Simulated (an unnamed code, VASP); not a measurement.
# BaF2 (Frankdicksonite) in two plane-wave programs

Aim: how closely do two programs agree when they are given the same cell, functional and k mesh? The cell comes out of the VASP series on this material, whose earlier steps may have relaxed, scaled or displaced it; both programs get it as it stands.

Main program and level: unnamed code; plane waves, with VASP 6.6.1 beside it; relaxation of cell and atoms at PBEsol and relaxation of cell and atoms at PBEsol, spin-orbit coupling.

## (1) Starting point

The structure is cubic, space group Fm-3m (No. 225). Conventional cell: a = 6.179 Å, b = 6.179 Å, c = 6.179 Å, α = 90.00°, β = 90.00°, γ = 90.00°. Nearest to Ba lie 8 F at 2.68 Å. F has 4 Ba at 2.68 Å nearest. Farther neighbours and most contacts between anions are not listed.

## (2) the unnamed code: relaxation of cell and atoms, PBEsol

The unnamed code runs on its default PAW (the set named soft_2) files.

The relaxed volume is the usual yardstick between codes: its relative difference is about their pressure difference at one cell divided by the bulk modulus.

Contents of input.yaml:

```yaml
crystal:
  lattice:
    - [0.0, 3.0895204567, 3.0895204567]
    - [3.0895204567, 0.0, 3.0895204567]
    - [3.0895204567, 3.0895204567, 0.0]
  atoms:
    - { symbol: Ba, position: [0.0, 0.0, 0.0] }
    - { symbol: F, position: [0.75, 0.75, 0.75] }
    - { symbol: F, position: [0.25, 0.25, 0.25] }
hamiltonian:
  xc: pbesol
  pseudopotentials: { kind: paw }
kpoints:
  mp_grid: { grid: [6, 6, 6] }
scf:
  occupations: { method: gaussian, width: 0.03 }
relax:
  f_tol: 0.01
  max_steps: 60
  cell: { stress_tol: 0.05 }
output:
  forces: true
  stress: true
```

Launch:

```bash
$ dft run input.yaml --threads 4 --pin off --max-ram 9216MiB --backend cpu --events-out ev --progress --plain --runs-dir out
```

Numbers of over 12 decimals in the logs are rounded to 6 here.

Log:

```text
Engine: dft, aarch64-unknown-linux-gnu
Pseudopotentials: kind: paw
Pseudopotential: Ba, paw, valence charge 10, recommended cutoff 420 eV (normal), Ba.paw
Pseudopotential: F, paw, valence charge 7, recommended cutoff 420 eV (normal), F.paw
Functional definition: PBEsol
  exchange = pbesol_x
  correlation = pbesol_c
Crystal: 3 atoms, lattice volume = 58.980 Å³
Basis set: ecut = 420 eV, 1139 PW (Γ), exchange–correlation on 60×60×60 points (8 copies of the dense FFT grid, shifted against one another)
Bands: 16, of which v1, the nominal top of the filled ones, is band 12 counted from 1 (11 counted from 0)
Symmetry: 48 space group operations
Space group: Fm-3m (ITA 225), of the structure as read, at distance tolerance 3.9e-5 Å
k-points: 16 of 216
Non-local potential: Ba, projectors of the file, l = 0: 3, l = 1: 2, l = 2: 2, l = 3: 2
Non-local potential: F, projectors of the file, l = 0: 2, l = 1: 2, l = 2: 1
PAW form: soft (Blöchl's): semilocal exchange-correlation on the pseudo side does not see the compensation charge
PAW frozen core: Ba, regenerated for the run's functional, and the local potential with it (the file was generated under x = pbe(κ = 0.804, μ = 0.219515), c = pbe(β = 0.066725))
PAW frozen core: F, regenerated for the run's functional, and the local potential with it (the file was generated under x = pbe(κ = 0.804, μ = 0.219515), c = pbe(β = 0.066725))
PAW one-centre angular grid: Ba, 194 points (default); XC on 64 Gauss nodes
PAW one-centre angular grid: F, 110 points (default); XC on 64 Gauss nodes
Initial density: superposition of atomic densities (neutral atoms: chi_scale 0, normalization atom), corrected by the library's trained network
Initial wavefunctions: pseudopotential atomic-orbital guess
Functional: x = pbesol(κ = 0.804, μ = 0.123457), c = pbesol(β = 0.046)
SCF iter   1: F=—  HF=-7469.630597 eV  |F-HF|=—  |Δ(HF+E_count)|=         —  Δρ=1.20e-2  dr2=5.44e-2  ethr=1.77e-3  ⟨swp⟩=7.5  Hψ=1780  notcnv=0
preconditioner: auto → none  [insulator: Δε(μ)=6.573 eV  Ē_g=16.578 eV  σ=0.030 eV  W_gap=1.00  n_scr=14 (ndim 8)  ℏωp=23.7 eV  f_vac=0.138  D(μ)=0.00/eV (n_scr^D=0)  ε∞_Penn≈3.0]
SCF iter   2: F=—  HF=-7469.619469 eV  |F-HF|=—  |Δ(HF+E_count)|=   1.11e-2  Δρ=6.75e-3  dr2=1.65e-2  ethr=2.27e-4  ⟨swp⟩=2.9  Hψ=655  notcnv=0
SCF iter   3: F=—  HF=-7469.614770 eV  |F-HF|=—  |Δ(HF+E_count)|=   4.70e-3  Δρ=5.26e-4  dr2=1.02e-4  ethr=6.89e-5  ⟨swp⟩=2.4  Hψ=452  notcnv=0
SCF iter   4: F=—  HF=-7469.614864 eV  |F-HF|=—  |Δ(HF+E_count)|=   9.35e-5  Δρ=3.14e-4  dr2=3.33e-5  ethr=4.26e-7  ⟨swp⟩=2.0  Hψ=454  notcnv=0
SCF iter   5: F=—  HF=-7469.614884 eV  |F-HF|=—  |Δ(HF+E_count)|=   2.02e-5  Δρ=4.68e-5  dr2=7.12e-7  ethr=1.39e-7  ⟨swp⟩=2.0  Hψ=351  notcnv=0
SCF iter   6: F=-7469.614884 eV  HF=-7469.614884 eV  |F-HF|=1.36e-8  |Δ(HF+E_count)|=   7.19e-8  Δρ=8.69e-6  dr2=2.09e-8  ethr=4.17e-10  ⟨swp⟩=5.0  Hψ=1022  notcnv=0
SCF 1 converged in 6 iterations: F = -7469.614884 eV  dr2 = 2.09e-8
  greatest PAW one-centre occupation: 0.955 electrons in one spin orbital (limit 2), on the Ba atom at site 0 (counted from 0), in its partial waves of l = 0
relax step   1: F+E_penalty+E_count = -7469.61488410 eV  Δ(F+E_penalty+E_count) = +0.000e0 eV  max|allowed force component| = 1.696e-17 eV/Å  Δτ_max = 0.0000 Å  P = -1.194 GPa  Ω = 58.980 Å³  (6 SCF iters, dr2 threshold 1.00e-7 eV, accepted)
[...]
relax step   2: F+E_penalty+E_count = -7469.61933551 eV  Δ(F+E_penalty+E_count) = -4.451e-3 eV  max|allowed force component| = 2.698e-17 eV/Å  Δτ_max = 0.0000 Å  P = +1.587 GPa  Ω = 56.580 Å³  energy of the carried Pulay correction = +6.692e-3 eV  (5 SCF iters, dr2 threshold 3.00e-7 eV, rejected (line search))
[...]
relax step   3: F+E_penalty+E_count = -7469.62190506 eV  Δ(F+E_penalty+E_count) = -7.021e-3 eV  max|allowed force component| = 1.927e-17 eV/Å  Δτ_max = 0.0000 Å  P = -0.041 GPa  Ω = 57.926 Å³  energy of the carried Pulay correction = +2.906e-3 eV  (7 SCF iters, accepted)
[...]
relax step   4: F+E_penalty+E_count = -7469.61948805 eV  Δ(F+E_penalty+E_count) = +2.417e-3 eV  max|allowed force component| = 1.581e-17 eV/Å  Δτ_max = 0.0000 Å  P = -0.139 GPa  Ω = 57.926 Å³  stress off target by 1.39e-1 GPa  SCF on the basis re-selected at this cell (its energy is not comparable with the rows above)  (6 SCF iters)
[...]
relax step   5: F+E_penalty+E_count = -7469.61987991 eV  Δ(F+E_penalty+E_count) = -3.919e-4 eV  max|allowed force component| = 1.388e-17 eV/Å  Δτ_max = 0.0000 Å  P = +0.000 GPa  Ω = 57.801 Å³  energy of the carried Pulay correction = +3.380e-4 eV  (4 SCF iters, dr2 threshold 4.80e-8 eV, accepted)
[...]
relax step   6: F+E_penalty+E_count = -7469.61959114 eV  Δ(F+E_penalty+E_count) = +2.888e-4 eV  max|allowed force component| = 2.159e-17 eV/Å  Δτ_max = 0.0000 Å  P = -0.006 GPa  Ω = 57.801 Å³  stress off target by 6.45e-3 GPa  SCF on the basis re-selected at this cell (its energy is not comparable with the rows above)  (5 SCF iters)
basis re-selected at this cell: Δ(F+E_penalty+E_count) = +2.888e-4 eV, ΔP = -0.007 GPa vs the last step (what re-selecting the basis moved, of the pressure what is left beyond the Pulay correction that the steps carried, after the strain that the cell walked since its last selection, with what the two solves' SCF thresholds leave and, on support functions, any second-order correction that the steps lacked; it is no m [...]
SCF converged after 5 iterations
Free energy (F): -7469.619591 eV
Harris-Foulkes:  -7469.619591 eV  (|F-HF|=2.00e-11)
Internal energy: -7469.619591 eV  (E = F + TS)
E sigma→0 (E₀):  -7469.619591 eV
Fermi energy:    6.696473 eV
--- Per-component energies (eV) ---
  E_band       = -96.981458
  E_kinetic    = 582.972272
  E_local      = -1526.232929  (includes V_loc(G=0)·N_el)
  E_nonlocal   = 205.709054
  E_hartree    = 574.900056
  E_xc         = -326.101567
  E_vxc        = -340.931814  (∫ρ·V_xc dr)
  E_paw        = -5527.514412  (= ΣΔE_a)
  E_vpaw       = -168.302246  (= ΣTr[D̂ρ^β])
  E_aug_tail   = 0.004057  (compensation charges beyond the density's cutoff)
  E_ewald      = -1453.592442
  E_core_change = 0.236318  (= ΣΔE_core)
  E_smearing   = -0.000000  (= −TS)
  E_closure    = -0.000000  (closes the sum)
  Σ components = -7469.619591   (vs F -7469.619591, Δ=0.00e0)
--- Forces (eV/Å), atoms counted from 1 ---
  atom   1  Ba    -0.00000000     0.00000000    -0.00000000
  atom   2  F     -0.00000000    -0.00000000     0.00000000
  atom   3  F      0.00000000     0.00000000    -0.00000000
  max |Σ_I F_I| component: 1.85e-17 eV/Å
--- Stress (GPa, compression-positive) ---
       -0.006448      -0.000000      -0.000000
       -0.000000      -0.006448       0.000000
       -0.000000       0.000000      -0.006448
  P = ⅓ Tr σ = -0.0064 GPa (-0.064 kbar)
--- Relaxed structure (4 steps of the walk, 3 accepted, 2 SCFs on fresh bases) ---
  F+E_penalty+E_count = -7469.61959114 eV   max|allowed force component| = 2.159e-17 eV/Å   (the final SCF, on the basis selected at the relaxed cell)
  cell:  # Å, volume = 57.8012 Å³
    - [0, 3.068803, 3.068803]
    - [3.068803, 0, 3.068803]
    - [3.068803, 3.068803, 0]
  atoms:
    - { symbol: Ba, position: [0, 0, 0] }
    - { symbol: F, position: [0.750000, 0.750000, 0.750000] }
    - { symbol: F, position: [0.25, 0.25, 0.25] }
```

It took 1.8 s on 4 threads of Arm Neoverse V2, shared host; peak memory 0.33 GiB; 5.7 s of CPU time.

## (3) VASP: relaxation of cell and atoms, PBEsol

The same cell, functional, mesh and smearing now go to VASP, with its own data sets and cutoff.

Lines of VASP's logs that name or quote its potential files are left out.

Contents of INCAR:

```
SYSTEM = BaF2
PREC = Accurate
ENCUT = 520
EDIFF = 1E-06
NELM = 100
ISMEAR = 0
SIGMA = 0.03
LREAL = .FALSE.
ALGO = Normal
GGA = PS
NBANDS = 18
LORBIT = 11
LWAVE = .FALSE.
LCHARG = .FALSE.
KPAR = 4
IBRION = 2
NSW = 50
ISIF = 3
EDIFFG = -0.006
```

Contents of POSCAR:

```
BaF2
1.0
    0.0000000000      3.0895204567      3.0895204567
    3.0895204567      0.0000000000      3.0895204567
    3.0895204567      3.0895204567      0.0000000000
Ba F
1 2
Direct
    0.0000000000      0.0000000000      0.0000000000
    0.7500000000      0.7500000000      0.7500000000
    0.2500000000      0.2500000000      0.2500000000
```

Contents of KPOINTS:

```
Automatic mesh
0
Gamma
6 6 6
0 0 0
```

The projector-augmented-wave data sets are Ba_sv and F (PBE family, release 64).

Launch:

```bash
$ mpirun -np 4 vasp_std
```

Log:

```text
[banner, memory and clock lines left out]
running    4 mpi-ranks, on    1 nodes
 distrk:  each k-point on    1 cores,    4 groups
 distr:  one band on    1 cores,    1 groups

 POSCAR found type information on POSCAR BaF
 POSCAR found :  2 types and       3 ions
|                                                                             |
|               ----> ADVICE to this user running VASP <----                  |
|                                                                             |
|     You enforced a specific xc type in the INCAR file but a different       |
|     [... a line on the potential file left out ...]
|     I HOPE YOU KNOW WHAT YOU ARE DOING!                                     |
|                                                                             |

 LDA part: xc-table for (Slater+PW92), standard interpolation
 POSCAR, INCAR and KPOINTS ok, starting setup
 FFT: planning ... GRIDC
 FFT: planning ... GRID_SOFT
 FFT: planning ... GRID
 WAVECAR not read
 entering main loop
       N       E                     dE             d eps       ncg     rms          rms(c)
DAV:   1     0.147560729616E+03    0.14756E+03   -0.13170E+04   576   0.125E+03
DAV:   2    -0.122822750401E+02   -0.15984E+03   -0.15561E+03   736   0.272E+02
DAV:   3    -0.190537189043E+02   -0.67714E+01   -0.67540E+01   750   0.584E+01
DAV:   4    -0.191518949110E+02   -0.98176E-01   -0.98127E-01   742   0.644E+00
DAV:   5    -0.191550483688E+02   -0.31535E-02   -0.31532E-02   718   0.819E-01    0.800E+00
DAV:   6    -0.176498820750E+02    0.15052E+01   -0.67626E+00   598   0.201E+01    0.436E+00
DAV:   7    -0.176264534004E+02    0.23429E-01   -0.25935E-01   624   0.400E+00    0.220E+00
DAV:   8    -0.176314589987E+02   -0.50056E-02   -0.49927E-02   702   0.238E+00    0.276E-01
DAV:   9    -0.176383999393E+02   -0.69409E-02   -0.10633E-02   626   0.685E-01    0.138E-01
DAV:  10    -0.176416860936E+02   -0.32862E-02   -0.45830E-03   602   0.395E-01    0.393E-02
DAV:  11    -0.176416766087E+02    0.94849E-05   -0.14407E-04   730   0.917E-02    0.193E-02
DAV:  12    -0.176417155752E+02   -0.38966E-04   -0.76770E-05   596   0.525E-02    0.411E-03
DAV:  13    -0.176417156349E+02   -0.59696E-07   -0.70832E-07   638   0.608E-03
   1 F= -.17641716E+02 E0= -.17641716E+02  d E =-.176417E+02
 curvature:   0.00 expect dE= 0.000E+00 dE for cont linesearch  0.000E+00
 trial: gam= 0.00000 g(F)=  0.111E-47 g(S)=  0.999E-05 ort = 0.000E+00 (trialstep = 0.100E+01)
 search vector abs. value=  0.999E-05
 reached required accuracy - stopping structural energy minimisation
```

Hardware: 4 MPI ranks of AMD EPYC 7R43 (Zen 3), shared host.

OUTCAR, selected parts (step 3):

```text
ion  position               nearest neighbor table
   1  0.000  0.000  0.000-   2 2.68   2 2.68   2 2.68   3 2.68   3 2.68   3 2.68   3 2.68   2 2.68

  LATTYP: Found a face centered cubic cell.
 ALAT       =     6.1790409134

 Subroutine GETGRP returns: Found 48 space group operations
 (whereof 48 operations were pure point group operations)

The static configuration has the point symmetry O_h .

 Found     16 irreducible k-points:

   k-points           NKPTS =     16   k-points in BZ     NKDIM =     16   number of bands    NBANDS=     18

   dimension x,y,z NGX =    32 NGY =   32 NGZ =   32
   dimension x,y,z NGXF=    64 NGYF=   64 NGZF=   64

   ENCUT  =  520.0 eV  38.22 Ry    6.18 a.u.   8.12  8.12  8.12*2*pi/ulx,y,z

   NELECT =      24.0000    total number of electrons

 k-points in reciprocal lattice and weights: Automatic mesh
   0.00000000  0.00000000  0.00000000       0.005
   0.16666667  0.00000000  0.00000000       0.037
   0.33333333  0.00000000  0.00000000       0.037
   0.50000000  0.00000000  0.00000000       0.019
   0.16666667  0.16666667  0.00000000       0.028
   0.33333333  0.16666667  0.00000000       0.111
   0.50000000  0.16666667  0.00000000       0.111
  -0.33333333  0.16666667  0.00000000       0.111
  -0.16666667  0.16666667  0.00000000       0.056
[...]
-0.33333333  0.33333333  0.16666667       0.111
  -0.33333333  0.50000000  0.16666667       0.056

 average (electrostatic) potential at core
       1 -36.8646       2 -77.4455       3 -77.4455

 E-fermi :  -2.0195

 k-point     1 :       0.0000    0.0000    0.0000
  band No.  band energies     occupation
    ...
      8      -3.7090      2.00000
      9      -3.7090      2.00000
     10      -2.2328      2.00000
     11      -2.2327      2.00000
     12      -2.2327      2.00000
     13       4.5207      0.00000
     14       6.9954      0.00000
     15       6.9954      0.00000
     16       9.2584      0.00000
     17       9.2584      0.00000
    ...

 k-point     2 :       0.1667    0.0000    0.0000
  band No.  band energies     occupation
    ...
      8      -3.5916      2.00000
      9      -3.4137      2.00000
     10      -2.4226      2.00000
     11      -2.2695      2.00000
     12      -2.2695      2.00000
     13       5.1284      0.00000
     14       6.9856      0.00000
     15       6.9856      0.00000
     16       8.9381      0.00000
     17       9.2837      0.00000
    ...

 k-point     3 :       0.3333    0.0000    0.0000
  band No.  band energies     occupation
    ...
      8      -3.3787      2.00000
      9      -2.8269      2.00000
     10      -2.7101      2.00000
     11      -2.3154      2.00000
     12      -2.3154      2.00000
     13       6.2475      0.00000
     14       6.9931      0.00000
     15       6.9931      0.00000
     16       8.2728      0.00000
     17       9.3750      0.00000
    ...

  Total       -0.0143928     -0.0143928     -0.0143928      0.0000000      0.0000000     -0.0000000
  in kB       -0.3909794     -0.3909794     -0.3909794      0.0000000      0.0000000     -0.0000000
  external PRESSURE =      -0.3909794 kB  Pullay stress =       0.0000000 kB

  energy-cutoff  :      520.00
  volume of cell :       58.98
      direct lattice vectors                 reciprocal lattice vectors
     0.000000000  3.089520457  3.089520457    -0.161837414  0.161837414  0.161837414
     3.089520457  0.000000000  3.089520457     0.161837414 -0.161837414  0.161837414
     3.089520457  3.089520457  0.000000000     0.161837414  0.161837414 -0.161837414

 POSITION                                       TOTAL-FORCE (eV/Angst)
 -----------------------------------------------------------------------------------
      0.00000      0.00000      0.00000         0.000000      0.000000     -0.000000
      4.63428      4.63428      4.63428        -0.000000     -0.000000     -0.000000
      1.54476      1.54476      1.54476         0.000000      0.000000      0.000000
 -----------------------------------------------------------------------------------
    total drift:                               -0.000000     -0.000000      0.000000

  FREE ENERGIE OF THE ION-ELECTRON SYSTEM (eV)
  ---------------------------------------------------
  free  energy   TOTEN  =       -17.6417156349 eV

  energy  without entropy=      -17.6417156349  energy(sigma->0) =      -17.64171563

 reached required accuracy - stopping structural energy minimisation

 total charge
# of ion       s       p       d       tot
------------------------------------------
    1        1.995   5.636   0.242   7.872
    2        1.732   4.348   0.000   6.080
    3        1.732   4.348   0.000   6.080
--------------------------------------------------
tot          5.459  14.332   0.242  20.033

[... 3 further parts left out ...]
```

Harder data sets than Ba_sv exist (the GW ones), and pressures, volumes and forces can shift noticeably with them.

## (4) Comparison

Known differences besides the PAW data sets themselves: both relaxations stop at a tolerance, which leaves soft axes loose, and VASP keeps its plane-wave basis; the cutoff is 420 eV in the unnamed code and 520 eV in VASP; the unnamed code makes its cores anew for this functional, VASP keeps those of its PBE data sets; VASP leaves aspherical gradient terms in its spheres out (LASPH is not set), the unnamed code keeps them; the unnamed code adds a Pulay correction to the stress that steers its cell, VASP none. Total energies have different zeros and are not compared.

Both answers:

| quantity | unnamed code | VASP | difference |
| --- | --- | --- | --- |
| volume (Å³) | 57.80 | 58.98 | -2.00 % |
| edge a after relaxation, in the typed setting (Å) | 4.340 | 4.369 | -0.67 % |

The walks stopped with -0.01 GPa left in the unnamed code and -0.04 GPa in VASP; each walk ends within a tolerance, so the volume difference is uncertain by about these residues over the bulk modulus, most in soft cells.

A further unnamed-code single point at VASP's end cell gives -1.19 GPa where VASP has -0.04 GPa.

## (5) the unnamed code: relaxation of cell and atoms, PBEsol, spin-orbit coupling

The relaxed volume is the usual yardstick between codes: its relative difference is about their pressure difference at one cell divided by the bulk modulus.

The cell comes out of the VASP series on this material, whose earlier steps may have relaxed, scaled or displaced it; both programs get it as it stands.

input.yaml, the sections that differ from step 2:

```yaml
crystal:
  lattice:
    - [0.0, 3.089886949, 3.089886949]
    - [3.089886949, 0.0, 3.089886949]
    - [3.089886949, 3.089886949, 0.0]
  atoms:
    - { symbol: Ba, position: [0.0, 0.0, 0.0] }
    - { symbol: F, position: [0.75, 0.75, 0.75] }
    - { symbol: F, position: [0.25, 0.25, 0.25] }
hamiltonian:
  xc: pbesol
  pseudopotentials: { kind: paw_fr }
magnetization:
  noncollinear: true
  spin_orbit: true
# kpoints, scf, relax, output: as in step 2
```

Launch:

```bash
$ dft run input.yaml --threads 4 --pin off --max-ram 9216MiB --backend cpu --events-out ev --progress --plain --runs-dir out
```

Log:

```text
[...]
non-collinear run that drives no moment, with spin-orbit: no starting moment large enough to seed its density (crystal.atoms[].spin), no starting occupations that ask for one, no magnetisation constraint and no magnetic field, so the semilocal B_xc is pinned to zero
Crystal: 3 atoms, lattice volume = 59.001 Å³
[...]
P = ⅓ Tr σ = -0.0064 GPa (-0.064 kbar)
--- Relaxed structure (4 steps of the walk, 3 accepted, 2 SCFs on fresh bases) ---
[...]
cell:  # Å, volume = 57.7961 Å³
    - [0, 3.068712, 3.068712]
    - [3.068712, 0, 3.068712]
    - [3.068712, 3.068712, 0]
  atoms:
    - { symbol: Ba, position: [0, 0, 0] }
    - { symbol: F, position: [0.75, 0.75, 0.75] }
    - { symbol: F, position: [0.25, 0.25, 0.25] }
[key lines of the parts left out:]
SCF converged after 5 iterations
Magnetization: |M| = 0.0000 μB,  M = (+0.0000, +0.0000, +0.0000) μB
Free energy (F): -7474.291180 eV
Fermi energy:    6.705323 eV
```

Run time: 7.3 s. Hardware: 4 threads; peak memory 0.5 GiB.

(Continued in part 2 of 2.)

[Lines on the potential files, build, host, timing and source positions are cut from VASP's logs without a mark.]

[Logs are printed without paths, hosts, clocks, repeated set-up lines and the standing remarks that a program may print on its own settings, such as how far it seeks lower states.]

[Hosts, paths, dates, database ids (printed as entryN), source tags and the programs' standing remarks are cut or masked in the printed files.]
